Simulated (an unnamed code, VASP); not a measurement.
## H6C6S5 (P2_1/c): VASP beside the unnamed code

Wanted: the spread between two codes on one cell, functional and k mesh. Of the first pair: The structure shown is the start of the unnamed-code relaxation below; VASP solves that cell, so the two are compared at the walk's first step.

Program: the unnamed code. Level of theory: plane waves, with VASP 6.6.1 beside it; PBE with D4. Results are calculated unless marked as measured.

**1. Starting point**

The cell holds 204 atoms: 72 H, 72 C and 60 S. Its edges and angles: a = 13.972 Å, b = 10.976 Å, c = 18.103 Å, α = 90.0°, β = 90.1°, γ = 90.0°. It derives from H6C6S5 (P2_1/c), repeated 3×1×1. As first built, before any earlier steps moved the atoms or strained the cell (in the runner's words): H6C6S5, space group P2_1/c, measured structure (Crystallography Open Database), 3 x 1 x 1 conventional cells; every coordinate displaced by a Gaussian of 0.03 A; bonds to H set to neutron lengths (C-H 1.089, N-H 1.015, O-H 0.983, B-H 1.19 A) where the measured ones are shorter.

**2. The unnamed code: relaxation, PBE with D4**

The unnamed code runs on its default PAW (the set named soft_2) files.

The two programs are compared at the cell with which this relaxation starts, whose forces are those of its first step.

Contents of input.yaml:

```yaml
crystal:
  lattice:
    - [13.9716, 0.0, 0.0]
    - [0.0, 10.9765, 0.0]
    - [-0.04644, 0.0, 18.10254]
  atoms:
    - { symbol: H, position: [0.19376, 0.70271, 0.73313] }
    - { symbol: H, position: [0.13635, 0.20341, 0.76516] }
    - { symbol: H, position: [0.1397, 0.29592, 0.26669] }
    - { symbol: H, position: [0.19554, 0.79898, 0.23303] }
    - { symbol: H, position: [0.11997, 0.75029, 0.80793] }
    - { symbol: H, position: [0.20973, 0.25083, 0.69328] }
    - { symbol: H, position: [0.20816, 0.24734, 0.19413] }
    - { symbol: H, position: [0.12244, 0.75029, 0.30716] }
    - { symbol: H, position: [0.00113, 0.60746, 0.76121] }
    - { symbol: H, position: [0.33077, 0.0987, 0.73804] }
    - { symbol: H, position: [0.33125, 0.3986, 0.24111] }
    - { symbol: H, position: [0.00504, 0.89913, 0.26157] }
    - { symbol: H, position: [0.10479, 0.53583, 0.79785] }
    - { symbol: H, position: [0.22817, 0.04101, 0.70501] }
    - { symbol: H, position: [0.23203, 0.46025, 0.20232] }
    - { symbol: H, position: [0.10861, 0.95726, 0.29729] }
    - { symbol: H, position: [0.06633, 0.42606, 0.69583] }
    - { symbol: H, position: [0.26628, 0.91798, 0.80261] }
    - { symbol: H, position: [0.26386, 0.58298, 0.30551] }
    - { symbol: H, position: [0.06698, 0.07767, 0.19316] }
    - { symbol: H, position: [0.1667, 0.51303, 0.66786] }
    - { symbol: H, position: [0.17058, 0.00948, 0.83302] }
    - { symbol: H, position: [0.16815, 0.49079, 0.33148] }
    - { symbol: H, position: [0.16302, 0.98686, 0.16556] }
    - { symbol: C, position: [0.20891, 0.80108, 0.47999] }
    - { symbol: C, position: [0.12089, 0.29466, 0.01791] }
    - { symbol: C, position: [0.12178, 0.20009, 0.51819] }
    - { symbol: C, position: [0.21081, 0.70283, 0.98231] }
    - { symbol: C, position: [0.11039, 0.78392, 0.60247] }
    - { symbol: C, position: [0.21587, 0.29026, 0.8941] }
[... 168 atom lines left out ...]
    - { symbol: S, position: [0.93342, 0.17001, 0.3107] }
    - { symbol: S, position: [0.7351, 0.67091, 0.18923] }
    - { symbol: S, position: [0.68765, 0.56383, 0.60373] }
    - { symbol: S, position: [0.9821, 0.06405, 0.8971] }
    - { symbol: S, position: [0.97375, 0.43821, 0.40068] }
    - { symbol: S, position: [0.68843, 0.93266, 0.09861] }
kpoints:
  mp_grid: { grid: [1, 1, 1] }
hamiltonian:
  xc: pbe
  dispersion: d4
scf:
  occupations: { method: fixed }
output:
  forces: true
relax:
  f_tol: 0.05
  max_steps: 150
  cell: {}
```

Started as:

```bash
$ dft run input.yaml --threads 4 --pin off --max-ram 8192MiB --backend cpu --events-out ev --progress --plain --runs-dir out
```

Numbers of over 12 decimals in the logs are rounded to 6 here.

Log:

```text
Engine: dft, aarch64-unknown-linux-gnu
Pseudopotentials: kind: paw
Pseudopotential: H, paw, valence charge 1, recommended cutoff 420 eV (normal), H.paw
Pseudopotential: C, paw, valence charge 4, recommended cutoff 420 eV (normal), C.paw
Pseudopotential: S, paw, valence charge 6, recommended cutoff 420 eV (normal), S.paw
Functional definition: PBE
  parameter kappa = 0.804
  parameter beta = 0.066725
  exchange = pbe_x(kappa = kappa, mu = beta*pi^2/3)
  correlation = pbe_c(beta = beta)
Crystal: 204 atoms, lattice volume = 2776.192 Å³
Basis set: ecut = 420 eV, 54335 PW (Γ), exchange–correlation on 192×150×250 points (8 copies of the dense FFT grid, shifted against one another)
Bands: 564, of which v1, the nominal top of the filled ones, is band 360 counted from 1 (359 counted from 0)
Symmetry: 1 space group operations
Space group: P1 (ITA 1), of the structure as read, at distance tolerance 1.4e-4 Å
k-points: 1
Non-local potential: H, projectors of the file, l = 0: 2, l = 1: 1
Non-local potential: C, projectors of the file, l = 0: 2, l = 1: 2, l = 2: 1
Non-local potential: S, projectors of the file, l = 0: 2, l = 1: 2, l = 2: 2
PAW form: soft (Blöchl's): semilocal exchange-correlation on the pseudo side does not see the compensation charge
PAW one-centre angular grid: H, 110 points (default); XC on 64 Gauss nodes
PAW one-centre angular grid: C, 110 points (default); XC on 64 Gauss nodes
PAW one-centre angular grid: S, 110 points (default); XC on 64 Gauss nodes
Initial density: superposition of atomic densities (neutral atoms: chi_scale 0, normalization atom), corrected by the library's trained network
Initial wavefunctions: pseudopotential atomic-orbital guess
Functional: x = pbe(κ = 0.804, μ = 0.219515), c = pbe(β = 0.066725)
SCF iter   1: F=—  HF=-73336.352860 eV  |F-HF|=—  |Δ(HF+E_count)|=         —  Δρ=5.68e-3  dr2=1.70e0  ethr=1.77e-3  ⟨swp⟩=4.0  Hψ=1808  notcnv=0  defer=198
preconditioner: auto → Resta (q_TF=auto, 2.179 Å⁻¹)  ε∞=3.1  [insulator: Δε(μ)=2.153 eV  Ē_g=13.006 eV  n_scr=474 (ndim 8)  ℏωp=18.9 eV  f_vac=0.039  ε∞_Penn≈3.1]
SCF iter   2: F=—  HF=-73335.943966 eV  |F-HF|=—  |Δ(HF+E_count)|=   4.09e-1  Δρ=2.79e-3  dr2=1.99e-1  ethr=2.36e-4  ⟨swp⟩=3.0  Hψ=739  notcnv=0  defer=201
SCF iter   3: F=—  HF=-73335.936728 eV  |F-HF|=—  |Δ(HF+E_count)|=   7.24e-3  Δρ=1.28e-3  dr2=4.61e-2  ethr=2.77e-5  ⟨swp⟩=2.0  Hψ=621  notcnv=0  defer=110
automatic band count: iteration 3 solves 472 bands in place of 564: the levels show a gap, and the empty bands left out lie too high to hold charge; the band table lists the bands solved (type scf.n_extra_bands for more)
SCF iter   4: F=—  HF=-73335.943786 eV  |F-HF|=—  |Δ(HF+E_count)|=   7.06e-3  Δρ=3.45e-4  dr2=4.46e-3  ethr=6.40e-6  ⟨swp⟩=2.0  Hψ=730  notcnv=0  defer=110
SCF iter   5: F=—  HF=-73335.944442 eV  |F-HF|=—  |Δ(HF+E_count)|=   6.56e-4  Δρ=1.39e-4  dr2=8.46e-4  ethr=6.19e-7  ⟨swp⟩=2.0  Hψ=731  notcnv=0  defer=110
SCF iter   6: F=—  HF=-73335.944631 eV  |F-HF|=—  |Δ(HF+E_count)|=   1.89e-4  Δρ=5.36e-5  dr2=1.24e-4  ethr=1.17e-7  ⟨swp⟩=2.0  Hψ=720  notcnv=0  defer=105
SCF iter   7: F=—  HF=-73335.944672 eV  |F-HF|=—  |Δ(HF+E_count)|=   4.02e-5  Δρ=2.24e-5  dr2=2.48e-5  ethr=1.73e-8  ⟨swp⟩=2.0  Hψ=728  notcnv=0  defer=104
SCF iter   8: F=—  HF=-73335.942985 eV  |F-HF|=—  |Δ(HF+E_count)|=   1.69e-3  Δρ=7.15e-6  dr2=2.58e-6  ethr=3.44e-9  ⟨swp⟩=2.0  Hψ=739  notcnv=0  defer=105
SCF iter   9: F=—  HF=-73335.942987 eV  |F-HF|=—  |Δ(HF+E_count)|=   1.86e-6  Δρ=3.40e-6  dr2=7.90e-7  ethr=3.59e-10  ⟨swp⟩=2.0  Hψ=693  notcnv=0  defer=105
SCF iter  10: F=—  HF=-73335.942987 eV  |F-HF|=—  |Δ(HF+E_count)|=   1.90e-7  Δρ=1.35e-6  dr2=1.05e-7  ethr=1.10e-10  ⟨swp⟩=2.0  Hψ=649  notcnv=0  defer=105
SCF iter  11: F=-73335.942987 eV  HF=-73335.942987 eV  |F-HF|=3.83e-9  |Δ(HF+E_count)|=   5.36e-8  Δρ=5.48e-7  dr2=1.35e-8  ethr=1.39e-11  ⟨swp⟩=4.0  Hψ=1455  notcnv=0
SCF 1 converged in 11 iterations: F = -73335.942987 eV  dr2 = 1.35e-8
  greatest PAW one-centre occupation: 0.870 electrons in one spin orbital (limit 2), on the S atom at site 188 (counted from 0), in its partial waves of l = 0
relax step   1: F+E_penalty+E_count = -73335.94298706 eV  Δ(F+E_penalty+E_count) = +0.000e0 eV  max|allowed force component| = 6.321e0 eV/Å  Δτ_max = 0.0000 Å  P = +1.839 GPa  Ω = 2776.192 Å³  (11 SCF iters, dr2 threshold 1.00e-7 eV, accepted)
Crystal: 204 atoms, lattice volume = 2617.199 Å³
Basis set: ecut = 420 eV, 51079 PW (Γ), exchange–correlation on 192×150×250 points (8 copies of the dense FFT grid, shifted against one another)
Initial density: handed on by an earlier stage of this run
Initial wavefunctions: those handed on with the density
iter 1 solved again at ethr=4.45e-4 eV; its pass at ethr=3.10e-3 eV (dr2=3.20e0 eV) is discarded
[...]
- { symbol: C, position: [0.444725, 0.787897, 0.601707] }
    - { symbol: C, position: [0.555525, 0.287832, 0.898294] }
    - { symbol: C, position: [0.556240, 0.212150, 0.397638] }
    - { symbol: C, position: [0.443848, 0.712051, 0.102065] }
    - { symbol: C, position: [0.426606, 0.678378, 0.566804] }
    - { symbol: C, position: [0.573894, 0.178465, 0.933265] }
    - { symbol: C, position: [0.574078, 0.321677, 0.432606] }
    - { symbol: C, position: [0.426172, 0.821520, 0.067017] }
    - { symbol: C, position: [0.456271, 0.717494, 0.748558] }
    - { symbol: C, position: [0.543360, 0.217403, 0.751557] }
    - { symbol: C, position: [0.544465, 0.282635, 0.250801] }
    - { symbol: C, position: [0.455155, 0.782360, 0.248940] }
    - { symbol: C, position: [0.410414, 0.589345, 0.750294] }
    - { symbol: C, position: [0.589048, 0.089194, 0.749826] }
    - { symbol: C, position: [0.589582, 0.411212, 0.249213] }
    - { symbol: C, position: [0.410024, 0.910886, 0.250428] }
    - { symbol: C, position: [0.424571, 0.510625, 0.682245] }
    - { symbol: C, position: [0.575201, 0.010642, 0.817984] }
    - { symbol: C, position: [0.575148, 0.489579, 0.317370] }
    - { symbol: C, position: [0.424936, 0.989310, 0.182355] }
    - { symbol: S, position: [0.612945, 0.846899, 0.410412] }
    - { symbol: S, position: [0.386749, 0.346307, 0.089380] }
    - { symbol: S, position: [0.387595, 0.152695, 0.588699] }
    - { symbol: S, position: [0.612761, 0.651959, 0.911213] }
    - { symbol: S, position: [0.521669, 0.890861, 0.556604] }
    - { symbol: S, position: [0.478217, 0.390417, 0.943287] }
    - { symbol: S, position: [0.479449, 0.108900, 0.442664] }
    - { symbol: S, position: [0.520719, 0.608691, 0.057250] }
    - { symbol: S, position: [0.485065, 0.658606, 0.483219] }
    - { symbol: S, position: [0.515444, 0.158549, 0.016838] }
    - { symbol: S, position: [0.515507, 0.341195, 0.516154] }
    - { symbol: S, position: [0.484924, 0.840758, 0.983509] }
    - { symbol: S, position: [0.398382, 0.831024, 0.687030] }
    - { symbol: S, position: [0.601635, 0.330953, 0.812890] }
    - { symbol: S, position: [0.602746, 0.169358, 0.312296] }
    - { symbol: S, position: [0.397004, 0.669228, 0.187281] }
    - { symbol: S, position: [0.354368, 0.557532, 0.600204] }
    - { symbol: S, position: [0.646016, 0.057669, 0.899724] }
    - { symbol: S, position: [0.645904, 0.442882, 0.399180] }
    - { symbol: S, position: [0.354469, 0.942872, 0.100333] }
    - { symbol: H, position: [0.867361, 0.715478, 0.736207] }
    - { symbol: H, position: [0.798807, 0.214327, 0.763977] }
    - { symbol: H, position: [0.798325, 0.285059, 0.264921] }
    - { symbol: H, position: [0.868552, 0.785179, 0.235226] }
    - { symbol: H, position: [0.781617, 0.760256, 0.803555] }
    - { symbol: H, position: [0.884006, 0.259589, 0.696374] }
    - { symbol: H, position: [0.883277, 0.239589, 0.197173] }
    - { symbol: H, position: [0.783553, 0.739848, 0.302946] }
    - { symbol: H, position: [0.664348, 0.594572, 0.763105] }
    - { symbol: H, position: [1.002105, 0.094538, 0.736694] }
    - { symbol: H, position: [0.00170751, 0.404605, 0.237436] }
    - { symbol: H, position: [0.665153, 0.904669, 0.262564] }
    - { symbol: H, position: [0.778748, 0.539599, 0.797018] }
    - { symbol: H, position: [0.887816, 0.038957, 0.702868] }
    - { symbol: H, position: [0.887560, 0.460114, 0.203337] }
    - { symbol: H, position: [0.779354, 0.960417, 0.296519] }
    - { symbol: H, position: [0.732660, 0.415548, 0.691659] }
    - { symbol: H, position: [0.934709, 0.915191, 0.808161] }
    - { symbol: H, position: [0.934050, 0.584371, 0.308539] }
    - { symbol: H, position: [0.732676, 0.084222, 0.191252] }
    - { symbol: H, position: [0.836037, 0.506202, 0.667063] }
    - { symbol: H, position: [0.830789, 0.00485803, 0.832690] }
    - { symbol: H, position: [0.830207, 0.494573, 0.333142] }
    - { symbol: H, position: [0.836497, 0.994448, 0.166608] }
    - { symbol: C, position: [0.876358, 0.801325, 0.480273] }
    - { symbol: C, position: [0.789858, 0.300823, 0.019662] }
    - { symbol: C, position: [0.789277, 0.199152, 0.520385] }
    - { symbol: C, position: [0.877283, 0.698704, 0.979588] }
[...]
- { symbol: C, position: [0.743344, 0.588899, 0.750622] }
    - { symbol: C, position: [0.923149, 0.088450, 0.749235] }
    - { symbol: C, position: [0.922711, 0.410831, 0.249836] }
    - { symbol: C, position: [0.744140, 0.910901, 0.250115] }
    - { symbol: C, position: [0.757991, 0.510666, 0.682439] }
    - { symbol: C, position: [0.908833, 0.010057, 0.817394] }
    - { symbol: C, position: [0.908264, 0.489479, 0.317874] }
    - { symbol: C, position: [0.758477, 0.989340, 0.181978] }
    - { symbol: S, position: [0.945631, 0.847511, 0.411280] }
    - { symbol: S, position: [0.720710, 0.346953, 0.088742] }
    - { symbol: S, position: [0.719981, 0.153123, 0.589404] }
    - { symbol: S, position: [0.946464, 0.652681, 0.910508] }
[...]
- { symbol: S, position: [0.730417, 0.830759, 0.687605] }
    - { symbol: S, position: [0.935559, 0.330362, 0.812237] }
    - { symbol: S, position: [0.935173, 0.169220, 0.313057] }
    - { symbol: S, position: [0.731812, 0.669063, 0.187107] }
    - { symbol: S, position: [0.687162, 0.557228, 0.600631] }
    - { symbol: S, position: [0.979303, 0.057113, 0.899291] }
    - { symbol: S, position: [0.978681, 0.442854, 0.399853] }
    - { symbol: S, position: [0.687940, 0.942361, 0.100107] }
```

Wall time 5.2 min (4 threads of Arm Neoverse V2, shared host); peak memory 3.5 GiB.

**3. VASP: single point, PBE with D4, start cell, pair 1**

The same cell, functional and mesh now go to VASP, with its own data sets.

Lines of VASP's logs that name or quote its potential files are left out.

Contents of INCAR:

```
SYSTEM = H6C6S5
PREC = Accurate
ENCUT = 520
EDIFF = 1E-06
NELM = 120
ISMEAR = 0
SIGMA = 0.01
LREAL = Auto
ALGO = Normal
GGA = PE
IVDW = 13
NBANDS = 512
LORBIT = 11
LWAVE = .FALSE.
LCHARG = .FALSE.
ISIF = 2
LASPH = .TRUE.
GGA_COMPAT = .FALSE.
EFERMI = MIDGAP
NCORE = 4
```

Contents of POSCAR:

```
H6C6S5
1.0
   13.9716000000      0.0000000000      0.0000000000
    0.0000000000     10.9765000000      0.0000000000
   -0.0464400000      0.0000000000     18.1025400000
H C S
72 72 60
Direct
    0.1937606658      0.7027103357      0.7331291631
    0.1363504487      0.2034072792      0.7651578176
    0.1396966110      0.2959231085      0.2666918565
    0.1955410850      0.7989796383      0.2330280723
    0.1199733966      0.7502938095      0.8079308208
    0.2097323033      0.2508267663      0.6932784018
    0.2081590712      0.2473374937      0.1941274539
    0.1224387022      0.7502938095      0.3071613155
    0.0011273229      0.6074613948      0.7612080957
    0.3307691733      0.0987017720      0.7380400761
    0.3312503321      0.3985970027      0.2411098111
    0.0050421826      0.8991299595      0.2615710282
    0.1047877211      0.5358265385      0.7978493626
    0.2281729177      0.0410057851      0.7050115619
    0.2320275220      0.4602468911      0.2023196745
    0.1086064686      0.9572632442      0.2972897726
    0.0663284355      0.4260556644      0.6958305299
    0.2662811175      0.9179793195      0.8026111253
    0.2638629696      0.5829818248      0.3055096136
    0.0669766086      0.0776659227      0.1931607388
    0.1666964066      0.5130323874      0.6678620790
    0.1705807141      0.0094838974      0.8330212224
    0.1681478037      0.4907939689      0.3314783450
    0.1630227546      0.9868628433      0.1655624017
    0.5291409022      0.7021181615      0.7352504124
    0.4733208676      0.2039630119      0.7655003110
    0.4672796001      0.2919145447      0.2679513483
    0.5304499077      0.7913269257      0.2354420982
    0.4566612957      0.7494374345      0.8051024884
    0.5480308361      0.2520384458      0.6926707523
[... 168 atom lines left out ...]
    0.9334170040      0.1700086549      0.3107022550
    0.7350974641      0.6709060265      0.1892275891
    0.6876475924      0.5638318225      0.6037274327
    0.9820966355      0.0640459163      0.8971006279
    0.9737472811      0.4382089008      0.4006785788
    0.6884307789      0.9326561290      0.0986104712
```

Contents of KPOINTS:

```
Automatic mesh
0
Gamma
1 1 1
0 0 0
```

Potentials, in the order of the species: H, C and S (PBE family, release 64).

Started as:

```bash
$ mpirun -np 16 vasp_gam
```

Log:

```text
[banner, memory and clock lines left out]
running   16 mpi-ranks, on    1 nodes
[...]
LDA part: xc-table for (Slater+PW92), standard interpolation
 POSCAR, INCAR and KPOINTS ok, starting setup
[...]
entering main loop
       N       E                     dE             d eps       ncg     rms          rms(c)
DAV:   1     0.610475489368E+04    0.61048E+04   -0.35403E+05  1040   0.130E+03
DAV:   2    -0.334364236429E+03   -0.64391E+04   -0.60610E+04  1592   0.279E+02
DAV:   3    -0.119562923109E+04   -0.86126E+03   -0.84903E+03  1224   0.106E+02
DAV:   4    -0.122657142525E+04   -0.30942E+02   -0.30753E+02  1304   0.225E+01
[...]
DAV:  17    -0.113410870913E+04    0.50880E-05   -0.25674E-04  1216   0.206E-02    0.270E-02
DAV:  18    -0.113410871020E+04   -0.10699E-05   -0.21455E-05  1208   0.622E-03    0.254E-02
DAV:  19    -0.113410871106E+04   -0.85941E-06   -0.66036E-07   728   0.177E-03
   1 F= -.11590185E+04 E0= -.11590185E+04  d E =0.000000E+00
```

Parts of OUTCAR (step 3):

```text
  FREE ENERGIE OF THE ION-ELECTRON SYSTEM (eV)
  ---------------------------------------------------
  free  energy   TOTEN  =     -1159.0185458045 eV

  energy  without entropy=    -1159.0185458045  energy(sigma->0) =    -1159.01854580
```

The run ends at a pressure of 1.45 GPa, with forces up to 7.4 eV/Å.

(Continued in part 2 of 2.)

[Lines on the potential files, build, host, timing and source positions are cut from VASP's logs without a mark.]

[Logs are printed without paths, hosts, clocks, repeated set-up lines and the standing remarks that a program may print on its own settings, such as how far it seeks lower states.]

[Hosts, paths, dates, database ids (printed as entryN), source tags and the programs' standing remarks are cut or masked in the printed files.]

[VASP runs that did not converge can be left out without a line of their own.]
